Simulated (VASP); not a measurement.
# ZnPt (P4/mmm) in VASP: a series of runs

Runs on ZnPt. Level: PBEsol. Tasks: single point.

All numbers are computed with VASP 6.6.1; they aren't measurements. Logs are shortened: lines on timing, memory, paths and dates and some standing lists are left out, and cuts for length are marked.

### 1 The cell of the first run

It takes space group P4/mmm (No. 123, tetragonal). Conventional cell: a = 2.806 Å, b = 2.806 Å, c = 3.438 Å, α = 90.00°, β = 90.00°, γ = 90.00°. Zn (site symmetry 4/mmm) has 8 Pt at 2.63 Å and 6 Zn at 2.81 to 3.44 Å within 3.5 Å. Pt (site symmetry 4/mmm) has 8 Zn at 2.63 Å and 6 Pt at 2.81 to 3.44 Å within 3.5 Å.

### 2 Single point, PBEsol (13.53 Å³/atom)

INCAR

```
ALGO = Normal ; EDIFF = 1E-7
ENCUT = 520 ; GGA = PS
ISIF = 2 ; ISMEAR = -1
LASPH = True ; LCHARG = False
LREAL = False ; LWAVE = False
NBANDS = 18 ; NELM = 100
PREC = Accurate ; SIGMA = 0.05
```

KPOINTS

```
k-points
0
Gamma
  11 11 9
```

POSCAR

```
ZnPt
1.0
    2.8055346154      0.0000000000      0.0000000000
    0.0000000000      2.8055346154      0.0000000000
    0.0000000000      0.0000000000      3.4383472416
Zn Pt
1 1
Direct
    0.5000000000      0.5000000000      0.5000000000
    0.0000000000      0.0000000000      0.0000000000
```

Potentials or basis: VASP PAW PBE potentials, release 64 (Zn, Pt).

Run with:

```sh
> cat potpaw_PBE.64/Zn/POTCAR potpaw_PBE.64/Pt/POTCAR > POTCAR
> mpirun -np 1 vasp_std > vasp.out
```

OUTCAR:

```text
EDIFF = 1E-7
   ENCUT = 520
   GGA = PS
   ISIF = 2
   ISMEAR = -1
   LASPH = True
   LREAL = False
   NELM = 100
   PREC = Accurate

 ion  position               nearest neighbor table
   1  0.500  0.500  0.500-   2 2.63   2 2.63   2 2.63   2 2.63   2 2.63   2 2.63   2 2.63   2 2.63

   2  0.000  0.000  0.000-   1 2.63   1 2.63   1 2.63   1 2.63   1 2.63   1 2.63   1 2.63   1 2.63

  LATTYP: Found a simple tetragonal cell.
 ALAT       =     2.8055346154
 C/A-ratio  =     1.2255586592

  Lattice vectors:

 A1 = (   2.8055346154,   0.0000000000,   0.0000000000)
 A2 = (   0.0000000000,   2.8055346154,   0.0000000000)
 A3 = (   0.0000000000,   0.0000000000,   3.4383472416)

Analysis of symmetry for initial positions (statically):
=====================================================================
 Subroutine PRICEL returns:
 Original cell was already a primitive cell.

 Routine SETGRP: Setting up the symmetry group for a
 simple tetragonal supercell.

 Subroutine GETGRP returns: Found 16 space group operations
 (whereof 16 operations were pure point group operations)
 out of a pool of 16 trial point group operations.

The static configuration has the point symmetry D_4h.

Analysis of symmetry for dynamics (positions and initial velocities):
=====================================================================
 Subroutine PRICEL returns:
 Original cell was already a primitive cell.

 Routine SETGRP: Setting up the symmetry group for a
 simple tetragonal supercell.

 Subroutine GETGRP returns: Found 16 space group operations
 (whereof 16 operations were pure point group operations)
 out of a pool of 16 trial point group operations.

The dynamic configuration has the point symmetry D_4h.

 Subroutine INISYM returns: Found 16 space group operations
 (whereof 16 operations are pure point group operations),
 and found     1 'primitive' translations

----------------------------------------------------------------------------------------

                                     Primitive cell

  volume of cell :      27.0633

  direct lattice vectors                    reciprocal lattice vectors
     2.805534615  0.000000000  0.000000000     0.356438304  0.000000000  0.000000000
     0.000000000  2.805534615  0.000000000     0.000000000  0.356438304  0.000000000
     0.000000000  0.000000000  3.438347242     0.000000000  0.000000000  0.290837408

  length of vectors
     2.805534615  2.805534615  3.438347242     0.356438304  0.356438304  0.290837408

  position of ions in fractional coordinates (direct lattice)
     0.500000000  0.500000000  0.500000000
     0.000000000  0.000000000  0.000000000

  ion indices of the primitive-cell ions
   primitive index   ion index
                 1           1
                 2           2

----------------------------------------------------------------------------------------

 KPOINTS: k-points

Automatic generation of k-mesh.
 Grid dimensions read from file:
 generate k-points for:   11   11    9

 Generating k-lattice:

  Cartesian coordinates                     Fractional coordinates (reciprocal lattice)
     0.032403482  0.000000000  0.000000000     0.090909091  0.000000000  0.000000000
     0.000000000  0.032403482  0.000000000     0.000000000  0.090909091  0.000000000
     0.000000000  0.000000000  0.032315268     0.000000000  0.000000000  0.111111111

  Length of vectors
     0.032403482  0.032403482  0.032315268

  Shift w.r.t. Gamma in fractional coordinates (k-lattice)
     0.000000000  0.000000000  0.000000000

 Subroutine IBZKPT returns following result:
 ===========================================

 Found    105 irreducible k-points:

 Following reciprocal coordinates:
            Coordinates               Weight
  0.000000  0.000000  0.000000      1.000000
  0.090909  0.000000  0.000000      4.000000
  0.181818  0.000000  0.000000      4.000000
  0.272727  0.000000  0.000000      4.000000
  0.363636  0.000000  0.000000      4.000000
  0.454545  0.000000  0.000000      4.000000
[... 16 lines left out ...]
  0.090909  0.000000  0.111111      8.000000
  0.181818  0.000000  0.111111      8.000000
 [... further k-points ...]
   k-points           NKPTS =    105   k-points in BZ     NKDIM =    105   number of bands    NBANDS=     18
   number of dos      NEDOS =    301   number of ions     NIONS =      2
   total plane-waves  NPLWV =  16128
   dimension x,y,z NGX =    24 NGY =   24 NGZ =   28
   dimension x,y,z NGXF=    48 NGYF=   48 NGZF=   56
   ions per type =               1   1
   NGX,Y,Z   is equivalent  to a cutoff of  14.22, 14.22, 13.54 a.u.
   NGXF,Y,Z  is equivalent  to a cutoff of  28.44, 28.44, 27.08 a.u.
 SYSTEM =  unknown system
   PREC   = accura    normal or accurate (medium, high low for compatibility)
   ISTART =      0    job   : 0-new  1-cont  2-samecut
   ICHARG =      2    charge: 1-file 2-atom 10-const
   ISPIN  =      1    spin polarized calculation?
   LNONCOLLINEAR =      F non collinear calculations
   LSORBIT =      F    spin-orbit coupling
   LASPH  =      T    aspherical Exc in radial PAW
   ENCUT  =  520.0 eV  38.22 Ry    6.18 a.u.   5.22  5.22  6.39*2*pi/ulx,y,z
   NELM   =    100;   NELMIN=  2; NELMDL= -5     # of ELM steps
   EDIFF  = 0.1E-06   stopping-criterion for ELM
   LREAL  =      F    real-space projection
   EDIFFG = 0.1E-05   stopping-criterion for IOM
   NSW    =      0    number of steps for IOM
   IBRION =     -1    ionic relax: 0-MD 1-quasi-New 2-CG
   NFREE  =      0    steps in history (QN), initial steepest desc. (CG)
   ISIF   =      2    stress and relaxation
   ISYM   =      2    0-nonsym 1-usesym 2-fastsym
   POTIM  = 0.5000    time-step for ionic-motion
   TEBEG  =    0.0;   TEEND  =   0.0 temperature during run
   PSTRESS=    0.0 pullay stress
   NELECT =      22.0000    total number of electrons
   NUPDOWN=      -1.0000    fix difference up-down
   EMIN   =  10.00;   EMAX   =-10.00  energy-range for DOS
   EFERMI =   0.00;   METHOD = LEGACY
   ISMEAR =    -1;   SIGMA  =   0.05  broadening in eV -4-tet -1-fermi 0-gaus
   EFERMI_NEDOS =   21; number of points for ismear=-14 and -15
   IALGO  =     38    algorithm
   IMIX   =      4    mixing-type and parameters
     AMIX     =   0.40;   BMIX     =  1.00
     AMIX_MAG =   1.60;   BMIX_MAG =  1.00
  volume/ion in A,a.u.               =      13.53        91.32
  Fermi-wavevector in a.u.,A,eV,Ry     =   1.527878  2.887271 31.761599  2.334412
  Thomas-Fermi vector in A             =   2.635714
   LORBIT       =      0    0 simple, 1 ext, 2 COOP (PROOUT), +10 PAW based schemes
   GGA     = PS    functional components
   LHFCALC =     F    Hartree Fock is set to
   AEXX    =    0.0000 exact exchange contribution
   IVDW    =     0    specifies the selected vdW correction
   LEPSILON=     F    determine dielectric tensor
   LRPA    =     F    only Hartree local field effects (RPA)
 non-spin polarized calculation
  energy-cutoff  :      520.00
  volume of cell :       27.06
 maximum number of plane-waves:       742
 NGX is ok and might be reduce to    24
   NGX = 11   NGY = 11   NGZ = 13

 number of electron      22.0000009 magnetization

 Free energy of the ion-electron system (eV)
  ---------------------------------------------------
  ext. energy  EPLUGINS =         0.00000000
  ---------------------------------------------------
  free energy    TOTEN  =        -9.65687034 eV

  energy without entropy =       -9.65212057  energy(sigma->0) =       -9.65449546

 E-fermi :   7.9905     XC(G=0): -13.3322

 val. band max:        7.9802693442   @ k =   0.0000   0.0000   0.2222
 cond. band min:       8.0250234524   @ k =   0.4545   0.4545   0.3333
 fundamental gap:      0.0447541082
 Fermi energy:         7.9905463281

 k-point     1 :       0.0000    0.0000    0.0000
  band No.  band energies     occupation
      1      -2.9522      2.00000
      2       0.0010      2.00000
      3       0.0927      2.00000
      4       0.9860      2.00000
      5       0.9860      2.00000
      6       1.2641      2.00000
[... 10 lines left out ...]
     17      24.2919      0.00000
     18      25.6269      0.00000

 k-point     2 :       0.0909    0.0000    0.0000
  band No.  band energies     occupation
      1      -2.7604      2.00000
      2       0.0638      2.00000
      3       0.1501      2.00000
      4       0.9678      2.00000
      5       1.0035      2.00000
      6       1.2458      2.00000
[... 10 lines left out ...]
     17      25.4455      0.00000
     18      25.7580      0.00000

 k-point     3 :       0.1818    0.0000    0.0000
  band No.  band energies     occupation
      1      -2.2050      2.00000
      2       0.2044      2.00000
      3       0.3293      2.00000
      4       0.9208      2.00000
      5       1.0511      2.00000
      6       1.1974      2.00000
[... 10 lines left out ...]
     17      25.7072      0.00000
     18      27.8906      0.00000

 k-point     4 :       0.2727    0.0000    0.0000
  band No.  band energies     occupation
      1      -1.3486      2.00000
      2       0.3721      2.00000
      3       0.5773      2.00000
      4       0.8637      2.00000
      5       1.1145      2.00000
      6       1.1354      2.00000
[... 10 lines left out ...]
     17      24.4521      0.00000
     18      27.0102      0.00000

 k-point     5 :       0.3636    0.0000    0.0000
  band No.  band energies     occupation
      1      -0.3241      2.00000
      2       0.5373      2.00000
      3       0.8063      2.00000
      4       0.8166      2.00000
      5       1.0801      2.00000
      6       1.1741      2.00000
[... 10 lines left out ...]
     17      22.4688      0.00000
     18      24.9248      0.00000

 k-point     6 :       0.4545    0.0000    0.0000
  band No.  band energies     occupation
      1       0.4399      2.00000
      2       0.7436      2.00000
      3       0.7916      2.00000
      4       0.9637      2.00000
      5       1.0479      2.00000
      6       1.2101      2.00000
[... 10 lines left out ...]
     17      23.0796      0.00000
     18      23.3050      0.00000

 k-point     7 :       0.0909    0.0909    0.0000
  band No.  band energies     occupation
      1      -2.5707      2.00000
      2       0.1279      2.00000
      3       0.2011      2.00000
      4       0.9327      2.00000
      5       1.0297      2.00000
      6       1.2267      2.00000
[... 10 lines left out ...]
     17      25.4014      0.00000
     18      25.9315      0.00000

 k-point     8 :       0.1818    0.0909    0.0000
  band No.  band energies     occupation
      1      -2.0237      2.00000
      2       0.2668      2.00000
      3       0.3661      2.00000
      4       0.8737      2.00000
      5       1.0643      2.00000
      6       1.1784      2.00000
[... 10 lines left out ...]
     17      25.9531      0.00000
     18      27.6413      0.00000
[... 229 lines left out ...]
     17      21.8413      0.00000
     18      22.2542      0.00000

 k-point    20 :       0.4545    0.3636    0.0000
  band No.  band energies     occupation
      1      -0.0262      2.00000
      2       0.1292      2.00000
      3       0.3216      2.00000
      4       0.3748      2.00000
      5       1.4057      2.00000
      6       2.7690      2.00000
[... 10 lines left out ...]
     17      21.2505      0.00000
     18      22.4369      0.00000

 k-point    21 :       0.4545    0.4545    0.0000
  band No.  band energies     occupation
      1      -0.1103      2.00000
      2      -0.0163      2.00000
      3       0.2416      2.00000
      4       0.2589      2.00000
      5       1.5481      2.00000
      6       2.7971      2.00000
[... 10 lines left out ...]
     17      20.3838      0.00000
     18      23.5327      0.00000

 k-point    22 :       0.0000    0.0000    0.1111
  band No.  band energies     occupation
      1      -2.7619      2.00000
      2       0.0523      2.00000
      3       0.1335      2.00000
      4       1.0009      2.00000
      5       1.0009      2.00000
      6       1.2706      2.00000
[... 10 lines left out ...]
     17      24.1625      0.00000
     18      26.6665      0.00000

 k-point    23 :       0.0909    0.0000    0.1111
  band No.  band energies     occupation
      1      -2.5737      2.00000
      2       0.1131      2.00000
      3       0.1891      2.00000
      4       0.9816      2.00000
      5       1.0115      2.00000
      6       1.2531      2.00000
[... 10 lines left out ...]
     17      25.0638      0.00000
     18      26.8782      0.00000

 k-point    24 :       0.1818    0.0000    0.1111
  band No.  band energies     occupation
      1      -2.0328      2.00000
      2       0.2366      2.00000
      3       0.3727      2.00000
      4       0.9364      2.00000
      5       1.0372      2.00000
      6       1.2094      2.00000
[... 10 lines left out ...]
     17      25.6935      0.00000
     18      26.6210      0.00000

 [... further k-points ...]

------------------------ aborting loop because EDIFF is reached ----------------------------------------

  FORCE on cell =-STRESS in cart. coord.  units (eV):
  Direction    XX          YY          ZZ          XY          YZ          ZX
  --------------------------------------------------------------------------------------
  -------------------------------------------------------------------------------------
  Total        1.2542182      1.2542182      1.1852595      0.0000000     -0.0000000      0.0000000
  in kB       74.2510647     74.2510647     70.1686368      0.0000000     -0.0000000      0.0000000
  external PRESSURE =      72.8902554 kB  Pullay stress =       0.0000000 kB

 VOLUME and BASIS-vectors are now :
 -----------------------------------------------------------------------------
  energy-cutoff  :      520.00
  volume of cell :       27.06
      direct lattice vectors                 reciprocal lattice vectors
     2.805534615  0.000000000  0.000000000     0.356438304  0.000000000  0.000000000
     0.000000000  2.805534615  0.000000000     0.000000000  0.356438304  0.000000000
     0.000000000  0.000000000  3.438347242     0.000000000  0.000000000  0.290837408

 POSITION                                       TOTAL-FORCE (eV/Angst)
 -----------------------------------------------------------------------------------
      1.40277      1.40277      1.71917         0.000000      0.000000      0.000000
      0.00000      0.00000      0.00000         0.000000      0.000000      0.000000
 -----------------------------------------------------------------------------------
    total drift:                                0.000000      0.000000     -0.000000

  FREE ENERGIE OF THE ION-ELECTRON SYSTEM (eV)
  ---------------------------------------------------
  free  energy   TOTEN  =        -9.6568703416 eV

  energy  without entropy=       -9.6521205687  energy(sigma->0) =       -9.65449546
```

Run time: 38 s. Hardware: 1 thread of Intel Xeon Platinum 8175M at 2.50GHz (Skylake/Cascade Lake), shared host; peak memory 0.18 GiB.

What came out:

* Free energy: -9.6569 eV
* Pressure: 7.3 GPa
* Band gap on the k mesh: zero (bands 11 and 12 overlap by 4.50 eV)

Stress tensor (GPa, compression positive):
```
7.43 0.00 0.00
0.00 7.43 0.00
0.00 0.00 7.02
```

Levels at points of the mesh, in eV from the Fermi level:
```
           k point  band 9  band 10  band 11  band 12  band 13  band 14
(0.00, 0.00, 0.00)   -1.50    -1.50    -0.90     2.45     8.64     8.64
```

Caveat: the cell stands under pressure; the PAW data sets were made with another functional, which shifts forces and pressure a little; spin-orbit coupling is left out, which moves the levels of the heavy elements.

(Part 1 of 2 ends here.)

The gap in the log of VASP goes by the Fermi energy; the results here count the filled bands.